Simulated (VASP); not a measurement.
# TaRu (P4/mmm) in VASP: further runs

TaRu is run at these levels: PBEsol; tasks: single point.

Everything below comes from runs of VASP 6.6.1. Logs are shortened: lines on timing, memory, paths and dates and some standing lists are left out, and cuts for length are marked.

**1. The cell of the first run**

Symmetry: P4/mmm, No. 123, tetragonal system. The conventional cell has a = 2.977 Å, b = 2.977 Å, c = 3.336 Å, α = 90.00°, β = 90.00°, γ = 90.00°. Ta (site symmetry 4/mmm) has 8 Ru at 2.69 Å and 6 Ta at 2.98 to 3.34 Å within 3.5 Å. Within 3.5 Å of Ru (site symmetry 4/mmm) lie 8 Ta at 2.69 Å and 6 Ru at 2.98 to 3.34 Å.

**2. Single point, PBEsol, collinear spin, ferromagnetic start (14.79 Å³/atom)**

The input, INCAR:

```
ALGO     = Normal         # electronic algorithm
EDIFF    = 1E-7           # SCF threshold, eV
ENCUT    = 520            # plane-wave cutoff, eV
GGA      = PS             # functional
ISIF     = 2              # what is computed and relaxed
ISMEAR   = 0              # smearing method
ISPIN    = 2              # spin polarisation
LASPH    = True           # aspherical terms in the spheres
LCHARG   = False          # write CHGCAR
LMAXMIX  = 4              # l up to which the mixer works
LORBIT   = 11             # projections on sites
LREAL    = False          # projectors in reciprocal space
LWAVE    = False          # write WAVECAR
MAGMOM   = 0 1.2          # initial moments
NBANDS   = 24             # bands
NELM     = 150            # most SCF steps
NUPDOWN  = 1.2            # fixed moment
PREC     = Accurate       # precision mode
SIGMA    = 0.15           # smearing width, eV
```

The input, KPOINTS:

```
k-points
0
Gamma
  16 16 14
```

The input, POSCAR:

```
TaRu
1.0
    2.9773975094      0.0000000000      0.0000000000
    0.0000000000      2.9773975094      0.0000000000
    0.0000000000      0.0000000000      3.3356285553
Ta Ru
1 1
Direct
    0.5000000000      0.5000000000      0.5000000000
    0.0000000000      0.0000000000      0.0000000000
```

Potentials or basis: VASP PAW PBE potentials, release 64 (Ta_pv, Ru_pv).

Launch:

```console
$ cat potpaw_PBE.64/Ta_pv/POTCAR potpaw_PBE.64/Ru_pv/POTCAR > POTCAR
$ mpirun -np 1 vasp_std > vasp.out
```

OUTCAR:

```text
EDIFF = 1E-7
   ENCUT = 520
   GGA = PS
   ISIF = 2
   ISMEAR = 0
   ISPIN = 2
   LASPH = True
   LORBIT = 11
   LREAL = False
   NELM = 150
   NUPDOWN = 1.2
   PREC = Accurate

 ion  position               nearest neighbor table
   1  0.500  0.500  0.500-   2 2.69   2 2.69   2 2.69   2 2.69   2 2.69   2 2.69   2 2.69   2 2.69

   2  0.000  0.000  0.000-   1 2.69   1 2.69   1 2.69   1 2.69   1 2.69   1 2.69   1 2.69   1 2.69

  LATTYP: Found a simple tetragonal cell.
 ALAT       =     2.9773975094
 C/A-ratio  =     1.1203168353

  Lattice vectors:

 A1 = (   2.9773975094,   0.0000000000,   0.0000000000)
 A2 = (   0.0000000000,   2.9773975094,   0.0000000000)
 A3 = (   0.0000000000,   0.0000000000,   3.3356285553)

Analysis of symmetry for initial positions (statically):
=====================================================================
 Subroutine PRICEL returns:
 Original cell was already a primitive cell.

 Routine SETGRP: Setting up the symmetry group for a
 simple tetragonal supercell.

 Subroutine GETGRP returns: Found 16 space group operations
 (whereof 16 operations were pure point group operations)
 out of a pool of 16 trial point group operations.

The static configuration has the point symmetry D_4h.

Analysis of symmetry for dynamics (positions and initial velocities):
=====================================================================
 Subroutine PRICEL returns:
 Original cell was already a primitive cell.

 Routine SETGRP: Setting up the symmetry group for a
 simple tetragonal supercell.

 Subroutine GETGRP returns: Found 16 space group operations
 (whereof 16 operations were pure point group operations)
 out of a pool of 16 trial point group operations.

The dynamic configuration has the point symmetry D_4h.

Analysis of structural, dynamic, and magnetic symmetry:
=====================================================================
 Subroutine PRICEL returns:
 Original cell was already a primitive cell.

 Routine SETGRP: Setting up the symmetry group for a
 simple tetragonal supercell.

 Subroutine GETGRP returns: Found 16 space group operations
 (whereof 16 operations were pure point group operations)
 out of a pool of 16 trial point group operations.

The overall configuration has the point symmetry D_4h.

 Subroutine INISYM returns: Found 16 space group operations
 (whereof 16 operations are pure point group operations),
 and found     1 'primitive' translations

----------------------------------------------------------------------------------------

                                     Primitive cell

  volume of cell :      29.5700

  direct lattice vectors                    reciprocal lattice vectors
     2.977397509  0.000000000  0.000000000     0.335863786  0.000000000  0.000000000
     0.000000000  2.977397509  0.000000000     0.000000000  0.335863786  0.000000000
     0.000000000  0.000000000  3.335628555     0.000000000  0.000000000  0.299793572

  length of vectors
     2.977397509  2.977397509  3.335628555     0.335863786  0.335863786  0.299793572

  position of ions in fractional coordinates (direct lattice)
     0.500000000  0.500000000  0.500000000
     0.000000000  0.000000000  0.000000000

  ion indices of the primitive-cell ions
   primitive index   ion index
                 1           1
                 2           2

----------------------------------------------------------------------------------------

 KPOINTS: k-points

Automatic generation of k-mesh.
 Grid dimensions read from file:
 generate k-points for:   16   16   14

 Generating k-lattice:

  Cartesian coordinates                     Fractional coordinates (reciprocal lattice)
     0.020991487  0.000000000  0.000000000     0.062500000  0.000000000  0.000000000
     0.000000000  0.020991487  0.000000000     0.000000000  0.062500000  0.000000000
     0.000000000  0.000000000  0.021413827     0.000000000  0.000000000  0.071428571

  Length of vectors
     0.020991487  0.020991487  0.021413827

  Shift w.r.t. Gamma in fractional coordinates (k-lattice)
     0.000000000  0.000000000  0.000000000

 Subroutine IBZKPT returns following result:
 ===========================================

 Found    360 irreducible k-points:

 Following reciprocal coordinates:
            Coordinates               Weight
  0.000000  0.000000  0.000000      1.000000
  0.062500  0.000000  0.000000      4.000000
  0.125000  0.000000  0.000000      4.000000
  0.187500  0.000000  0.000000      4.000000
  0.250000  0.000000  0.000000      4.000000
  0.312500  0.000000  0.000000      4.000000
[... 16 lines left out ...]
  0.437500  0.125000  0.000000      8.000000
  0.500000  0.125000  0.000000      4.000000
 [... further k-points ...]
   k-points           NKPTS =    360   k-points in BZ     NKDIM =    360   number of bands    NBANDS=     24
   number of dos      NEDOS =    301   number of ions     NIONS =      2
   total plane-waves  NPLWV =  16128
   dimension x,y,z NGX =    24 NGY =   24 NGZ =   28
   dimension x,y,z NGXF=    48 NGYF=   48 NGZF=   56
   ions per type =               1   1
   NGX,Y,Z   is equivalent  to a cutoff of  13.40, 13.40, 13.96 a.u.
   NGXF,Y,Z  is equivalent  to a cutoff of  26.80, 26.80, 27.91 a.u.
 SYSTEM =  unknown system
   PREC   = accura    normal or accurate (medium, high low for compatibility)
   ISTART =      0    job   : 0-new  1-cont  2-samecut
   ICHARG =      2    charge: 1-file 2-atom 10-const
   ISPIN  =      2    spin polarized calculation?
   LNONCOLLINEAR =      F non collinear calculations
   LSORBIT =      F    spin-orbit coupling
   LASPH  =      T    aspherical Exc in radial PAW
   ENCUT  =  520.0 eV  38.22 Ry    6.18 a.u.   5.54  5.54  6.20*2*pi/ulx,y,z
   NELM   =    150;   NELMIN=  2; NELMDL= -5     # of ELM steps
   EDIFF  = 0.1E-06   stopping-criterion for ELM
   LREAL  =      F    real-space projection
   EDIFFG = 0.1E-05   stopping-criterion for IOM
   NSW    =      0    number of steps for IOM
   IBRION =     -1    ionic relax: 0-MD 1-quasi-New 2-CG
   NFREE  =      0    steps in history (QN), initial steepest desc. (CG)
   ISIF   =      2    stress and relaxation
   ISYM   =      2    0-nonsym 1-usesym 2-fastsym
   POTIM  = 0.5000    time-step for ionic-motion
   TEBEG  =    0.0;   TEEND  =   0.0 temperature during run
   PSTRESS=    0.0 pullay stress
   NELECT =      25.0000    total number of electrons
   NUPDOWN=       1.2000    fix difference up-down
   EMIN   =  10.00;   EMAX   =-10.00  energy-range for DOS
   EFERMI =   0.00;   METHOD = LEGACY
   ISMEAR =     0;   SIGMA  =   0.15  broadening in eV -4-tet -1-fermi 0-gaus
   EFERMI_NEDOS =   21; number of points for ismear=-14 and -15
   IALGO  =     38    algorithm
   IMIX   =      4    mixing-type and parameters
     AMIX     =   0.40;   BMIX     =  1.00
     AMIX_MAG =   1.60;   BMIX_MAG =  1.00
  volume/ion in A,a.u.               =      14.79        99.77
  Fermi-wavevector in a.u.,A,eV,Ry     =   1.548000  2.925297 32.603711  2.396305
  Thomas-Fermi vector in A             =   2.653013
   LORBIT       =     11    0 simple, 1 ext, 2 COOP (PROOUT), +10 PAW based schemes
   GGA     = PS    functional components
   LHFCALC =     F    Hartree Fock is set to
   AEXX    =    0.0000 exact exchange contribution
   IVDW    =     0    specifies the selected vdW correction
   LEPSILON=     F    determine dielectric tensor
   LRPA    =     F    only Hartree local field effects (RPA)
 spin polarized calculation
 Gauss-broadening in eV      SIGMA  =   0.15
  energy-cutoff  :      520.00
  volume of cell :       29.57
 maximum number of plane-waves:       820
 NGX is ok and might be reduce to    24
   NGX = 11   NGY = 11   NGZ = 13

 number of electron      24.9999996 magnetization       1.1999999

 Free energy of the ion-electron system (eV)
  ---------------------------------------------------
  ext. energy  EPLUGINS =         0.00000000
  ---------------------------------------------------
  free energy    TOTEN  =       -22.94588868 eV

  energy without entropy =      -22.93077536  energy(sigma->0) =      -22.93833202

 E-fermi :   9.1710     XC(G=0): -13.7663

 val. band max:       10.4299071776   @ k =   0.1875   0.1250   0.0714
 cond. band min:       9.1777774908   @ k =   0.4375   0.3750   0.0000
 fundamental gap:     -1.2521296868
 Fermi energy:        10.4303778487

 spin component 1

 k-point     1 :       0.0000    0.0000    0.0000
  band No.  band energies     occupation
      1     -33.2203      1.00000
      2     -33.0545      1.00000
      3     -33.0545      1.00000
      4     -24.6599      1.00000
      5     -24.4614      1.00000
      6     -24.4614      1.00000
[... 16 lines left out ...]
     23      24.2912      0.00000
     24      26.4794      0.00000

 k-point     2 :       0.0625    0.0000    0.0000
  band No.  band energies     occupation
      1     -33.2187      1.00000
      2     -33.0622      1.00000
      3     -33.0533      1.00000
      4     -24.6600      1.00000
      5     -24.4864      1.00000
      6     -24.4606      1.00000
[... 16 lines left out ...]
     23      24.4847      0.00000
     24      26.4034      0.00000
[... 565 lines left out ...]
     23      26.2582      0.00000
     24      26.3400      0.00000

 k-point    24 :       0.5000    0.1250    0.0000
  band No.  band energies     occupation
      1     -33.2556      1.00000
      2     -33.1748      1.00000
      3     -33.0597      1.00000
      4     -25.0671      1.00000
      5     -24.6516      1.00000
      6     -24.5174      1.00000
[... 16 lines left out ...]
     23      26.1313      0.00000
     24      27.1620      0.00000

 [... further k-points ...]

 spin component 2

 k-point     1 :       0.0000    0.0000    0.0000
  band No.  band energies     occupation
      1     -32.7764      1.00000
      2     -32.6806      1.00000
      3     -32.6806      1.00000
      4     -24.4180      1.00000
      5     -24.1931      1.00000
      6     -24.1931      1.00000
[... 16 lines left out ...]
     23      24.6459      0.00000
     24      26.7772      0.00000

 k-point     2 :       0.0625    0.0000    0.0000
  band No.  band energies     occupation
      1     -32.7748      1.00000
      2     -32.6884      1.00000
      3     -32.6795      1.00000
      4     -24.4181      1.00000
      5     -24.2175      1.00000
      6     -24.1924      1.00000
[... 16 lines left out ...]
     23      24.8387      0.00000
     24      26.7087      0.00000
[... 565 lines left out ...]
     23      26.6731      0.00000
     24      26.6788      0.00000

 k-point    24 :       0.5000    0.1250    0.0000
  band No.  band energies     occupation
      1     -32.8827      1.00000
      2     -32.7299      1.00000
      3     -32.6857      1.00000
      4     -24.7847      1.00000
      5     -24.4112      1.00000
      6     -24.2477      1.00000
[... 16 lines left out ...]
     23      26.5405      0.00000
     24      27.4935      0.00000

 [... further k-points ...]

------------------------ aborting loop because EDIFF is reached ----------------------------------------

  FORCE on cell =-STRESS in cart. coord.  units (eV):
  Direction    XX          YY          ZZ          XY          YZ          ZX
  --------------------------------------------------------------------------------------
  -------------------------------------------------------------------------------------
  Total        2.9854086      2.9854086      3.0911341      0.0000000      0.0000000      0.0000000
  in kB      161.7569828    161.7569828    167.4854591      0.0000000      0.0000000      0.0000000
  external PRESSURE =     163.6664749 kB  Pullay stress =       0.0000000 kB

 VOLUME and BASIS-vectors are now :
 -----------------------------------------------------------------------------
  energy-cutoff  :      520.00
  volume of cell :       29.57
      direct lattice vectors                 reciprocal lattice vectors
     2.977397509  0.000000000  0.000000000     0.335863786  0.000000000  0.000000000
     0.000000000  2.977397509  0.000000000     0.000000000  0.335863786  0.000000000
     0.000000000  0.000000000  3.335628555     0.000000000  0.000000000  0.299793572

 POSITION                                       TOTAL-FORCE (eV/Angst)
 -----------------------------------------------------------------------------------
      1.48870      1.48870      1.66781         0.000000      0.000000      0.000000
      0.00000      0.00000      0.00000         0.000000      0.000000      0.000000
 -----------------------------------------------------------------------------------
    total drift:                                0.000000      0.000000     -0.000000

  FREE ENERGIE OF THE ION-ELECTRON SYSTEM (eV)
  ---------------------------------------------------
  free  energy   TOTEN  =       -22.9458886767 eV

  energy  without entropy=      -22.9307753618  energy(sigma->0) =      -22.93833202

 total charge

# of ion       s       p       d       tot
------------------------------------------
    1        0.396   6.234   2.371   9.001
    2        0.422   6.309   6.135  12.867
--------------------------------------------------
tot          0.819  12.543   8.506  21.868

 magnetization (x)

# of ion       s       p       d       tot
------------------------------------------
    1        0.009   0.026   0.406   0.441
    2        0.017   0.044   0.487   0.547
--------------------------------------------------
tot          0.026   0.069   0.893   0.988
```

Run time: 5.3 min. Hardware: 1 thread of Intel Xeon Platinum 8488C (Sapphire Rapids), shared host; peak memory 0.46 GiB.

Results:

| Item | Value |
| --- | --- |
| Free energy | -22.9459 eV |
| Pressure | 16.4 GPa |
| Net moment | 1.20 μB per cell |
| Site moments | Ta +0.44; Ru +0.55 μB |
| Valence electrons inside the program's atomic spheres | Ta 9.00; Ru 12.87 |

Caveat: the cell stands under pressure; the PAW data sets were made with another functional, which shifts forces and pressure a little; spin-orbit coupling is left out, which moves the levels of the heavy elements; the total moment is fixed, so each spin has its own Fermi level and the state may be an excited one.

**3. Single point, PBEsol (12.69 Å³/atom)**

This run uses another cell than the first one, of 12.69 Å³/atom.

The input, INCAR:

```
SYSTEM = TaRu
PREC = Accurate
ENCUT = 520
EDIFF = 1E-6
ISMEAR = 0
SIGMA = 0.15
LREAL = .False.
LASPH = .True.
NELM = 60
ALGO = Fast
ISIF = 2
LWAVE = .False.
LCHARG = .False.
GGA = PS
NBANDS = 20
```

The input, KPOINTS:

```
Automatic mesh
0
Gamma
  16 16 14
  0 0 0
```

The input, POSCAR:

```
TaRu
1.0
    2.8299186167      0.0000000000      0.0000000000
    0.0000000000      2.8299186167      0.0000000000
    0.0000000000      0.0000000000      3.1704054690
Ta Ru
1 1
Direct
    0.5000000000      0.5000000000      0.5000000000
    0.0000000000      0.0000000000      0.0000000000
```

Potentials or basis: VASP PAW PBE potentials, release 64 (Ta_pv, Ru_pv).

Launch:

```console
$ cat potpaw_PBE.64/Ta_pv/POTCAR potpaw_PBE.64/Ru_pv/POTCAR > POTCAR
$ mpirun -np 1 vasp_std > vasp.out
```

It took 49 s on 1 thread of Intel Xeon 6975P-C (Granite Rapids), shared host; peak memory 0.29 GiB.

Results (log left out):

```
Free energy            : -22.0744 eV
Pressure               : 83.6 GPa
Band gap on the k mesh : zero (an odd number of electrons rules out a gap without spin polarisation)
```

Stress tensor (GPa, compression positive):
```
84.22  0.00  0.00
 0.00 84.22  0.00
 0.00  0.00 82.42
```

Levels at points of the mesh, in eV from the Fermi level:
| k point | band 8 | band 9 | band 10 | band 11 | band 12 | band 13 | band 14 | band 15 | band 16 | band 17 |
| --- | --- | --- | --- | --- | --- | --- | --- | --- | --- | --- |
| (0.00, 0.00, 0.00) | -7.90 | -7.55 | -3.14 | -3.14 | -1.85 | 0.38 | 2.36 | 5.76 | 5.96 | 5.96 |
| (0.50, 0.00, 0.00) | -5.09 | -4.62 | -3.28 | -3.11 | -2.50 | -1.56 | -1.07 | 0.40 | 2.78 | 2.94 |
| (0.50, 0.50, 0.00) | -7.67 | -6.14 | -6.14 | 0.62 | 1.78 | 2.46 | 2.46 | 4.03 | 6.36 | 6.36 |
| (0.00, 0.00, 0.50) | -5.50 | -5.36 | -3.70 | -2.22 | -2.22 | -0.95 | 0.40 | 0.95 | 0.95 | 3.86 |
| (0.50, 0.00, 0.50) | -7.35 | -4.58 | -4.57 | -1.16 | 1.00 | 1.21 | 1.30 | 1.50 | 5.60 | 5.78 |
| (0.50, 0.50, 0.50) | -4.21 | -4.01 | -4.01 | -3.16 | -3.16 | -0.41 | 0.67 | 4.79 | 6.92 | 9.82 |

Caveat: the cell stands under pressure; the PAW data sets were made with another functional, which shifts forces and pressure a little; spin-orbit coupling is left out, which moves the levels of the heavy elements.

**4. Single point, PBEsol (13.39 Å³/atom)**

This run uses another cell than the first one, of 13.39 Å³/atom.

The input, INCAR:

```
SYSTEM = TaRu
PREC = Accurate ; ENCUT = 520
EDIFF = 1E-7 ; ISMEAR = 0
SIGMA = 0.15 ; LREAL = .FALSE.
LASPH = .TRUE. ; NELM = 60
ALGO = Fast ; ISIF = 2
LWAVE = .FALSE. ; LCHARG = .FALSE.
GGA = PS ; NBANDS = 20
```

The input, KPOINTS:

```
Automatic mesh
0
G
  16 16 14
  0 0 0
```

The input, POSCAR:

```
TaRu
1.0
    2.8807894949      0.0000000000      0.0000000000
    0.0000000000      2.8807894949      0.0000000000
    0.0000000000      0.0000000000      3.2273969703
Ta Ru
1 1
Direct
    0.5000000000      0.5000000000      0.5000000000
    0.0000000000      0.0000000000      0.0000000000
```

Launch:

```console
$ cat potpaw_PBE.64/Ta_pv/POTCAR potpaw_PBE.64/Ru_pv/POTCAR > POTCAR
$ mpirun -np 1 vasp_std > vasp.out
```

Run time: 61 s. Hardware: 1 thread of Intel Xeon 6975P-C (Granite Rapids), shared host; peak memory 0.3 GiB.

The run converged. Its results:

* Free energy: -22.6723 eV
* Pressure: 54.8 GPa
* Band gap on the k mesh: zero (an odd number of electrons rules out a gap without spin polarisation)

Stress tensor (GPa, compression positive):
```
55.22  0.00  0.00
 0.00 55.22  0.00
 0.00  0.00 53.91
```

Levels at points of the mesh, in eV from the Fermi level:
```
           k point  band 8  band 9  band 10  band 11  band 12  band 13  band 14  band 15  band 16  band 17
(0.00, 0.00, 0.00)   -7.35   -7.03    -2.92    -2.92    -1.74     0.39     2.22     5.39     5.57     5.57
(0.50, 0.00, 0.00)   -4.81   -4.43    -3.10    -2.80    -2.36    -1.45    -0.98     0.45     2.48     2.83
(0.50, 0.50, 0.00)   -7.19   -5.72    -5.72     0.53     1.62     2.14     2.14     3.78     5.91     5.91
(0.00, 0.00, 0.50)   -5.35   -4.96    -3.37    -2.10    -2.10    -0.90     0.26     0.94     0.94     3.62
(0.50, 0.00, 0.50)   -6.92   -4.26    -4.24    -1.09     0.89     1.05     1.17     1.23     5.26     5.39
(0.50, 0.50, 0.50)   -3.96   -3.87    -3.87    -3.00    -3.00    -0.39     0.58     4.51     6.48     9.24
```

Caveat: the cell stands under pressure; the PAW data sets were made with another functional, which shifts forces and pressure a little; spin-orbit coupling is left out, which moves the levels of the heavy elements.

**5. Overview**

| spin | fixed moment (μB) | cell | gap on the mesh (eV) | pressure (GPa) |
| --- | --- | --- | --- | --- |
| collinear, ferromagnetic start | 1.2 | a = 2.977, b = 2.977, c = 3.336 Å, 2 atoms | - | 16.4 |
| off | - | a = 2.830, b = 2.830, c = 3.170 Å, 2 atoms | none | 83.6 |
| off | - | a = 2.881, b = 2.881, c = 3.227 Å, 2 atoms | none | 54.8 |

Alike in all rows: task single point; level PBEsol; potentials or basis VASP PAW PBE potentials, release 64 (Ta_pv, Ru_pv); k mesh 16 × 16 × 14; cutoff (eV) 520; smearing gaussian 0.15 eV.

Caveats: the cell stands under pressure; the PAW data sets were made with another functional, which shifts forces and pressure a little; spin-orbit coupling is left out, which moves the levels of the heavy elements; the total moment is fixed, so each spin has its own Fermi level and the state may be an excited one (at least some runs).

Total energies depend on the potentials used, so only differences within one code and one set of settings carry meaning.
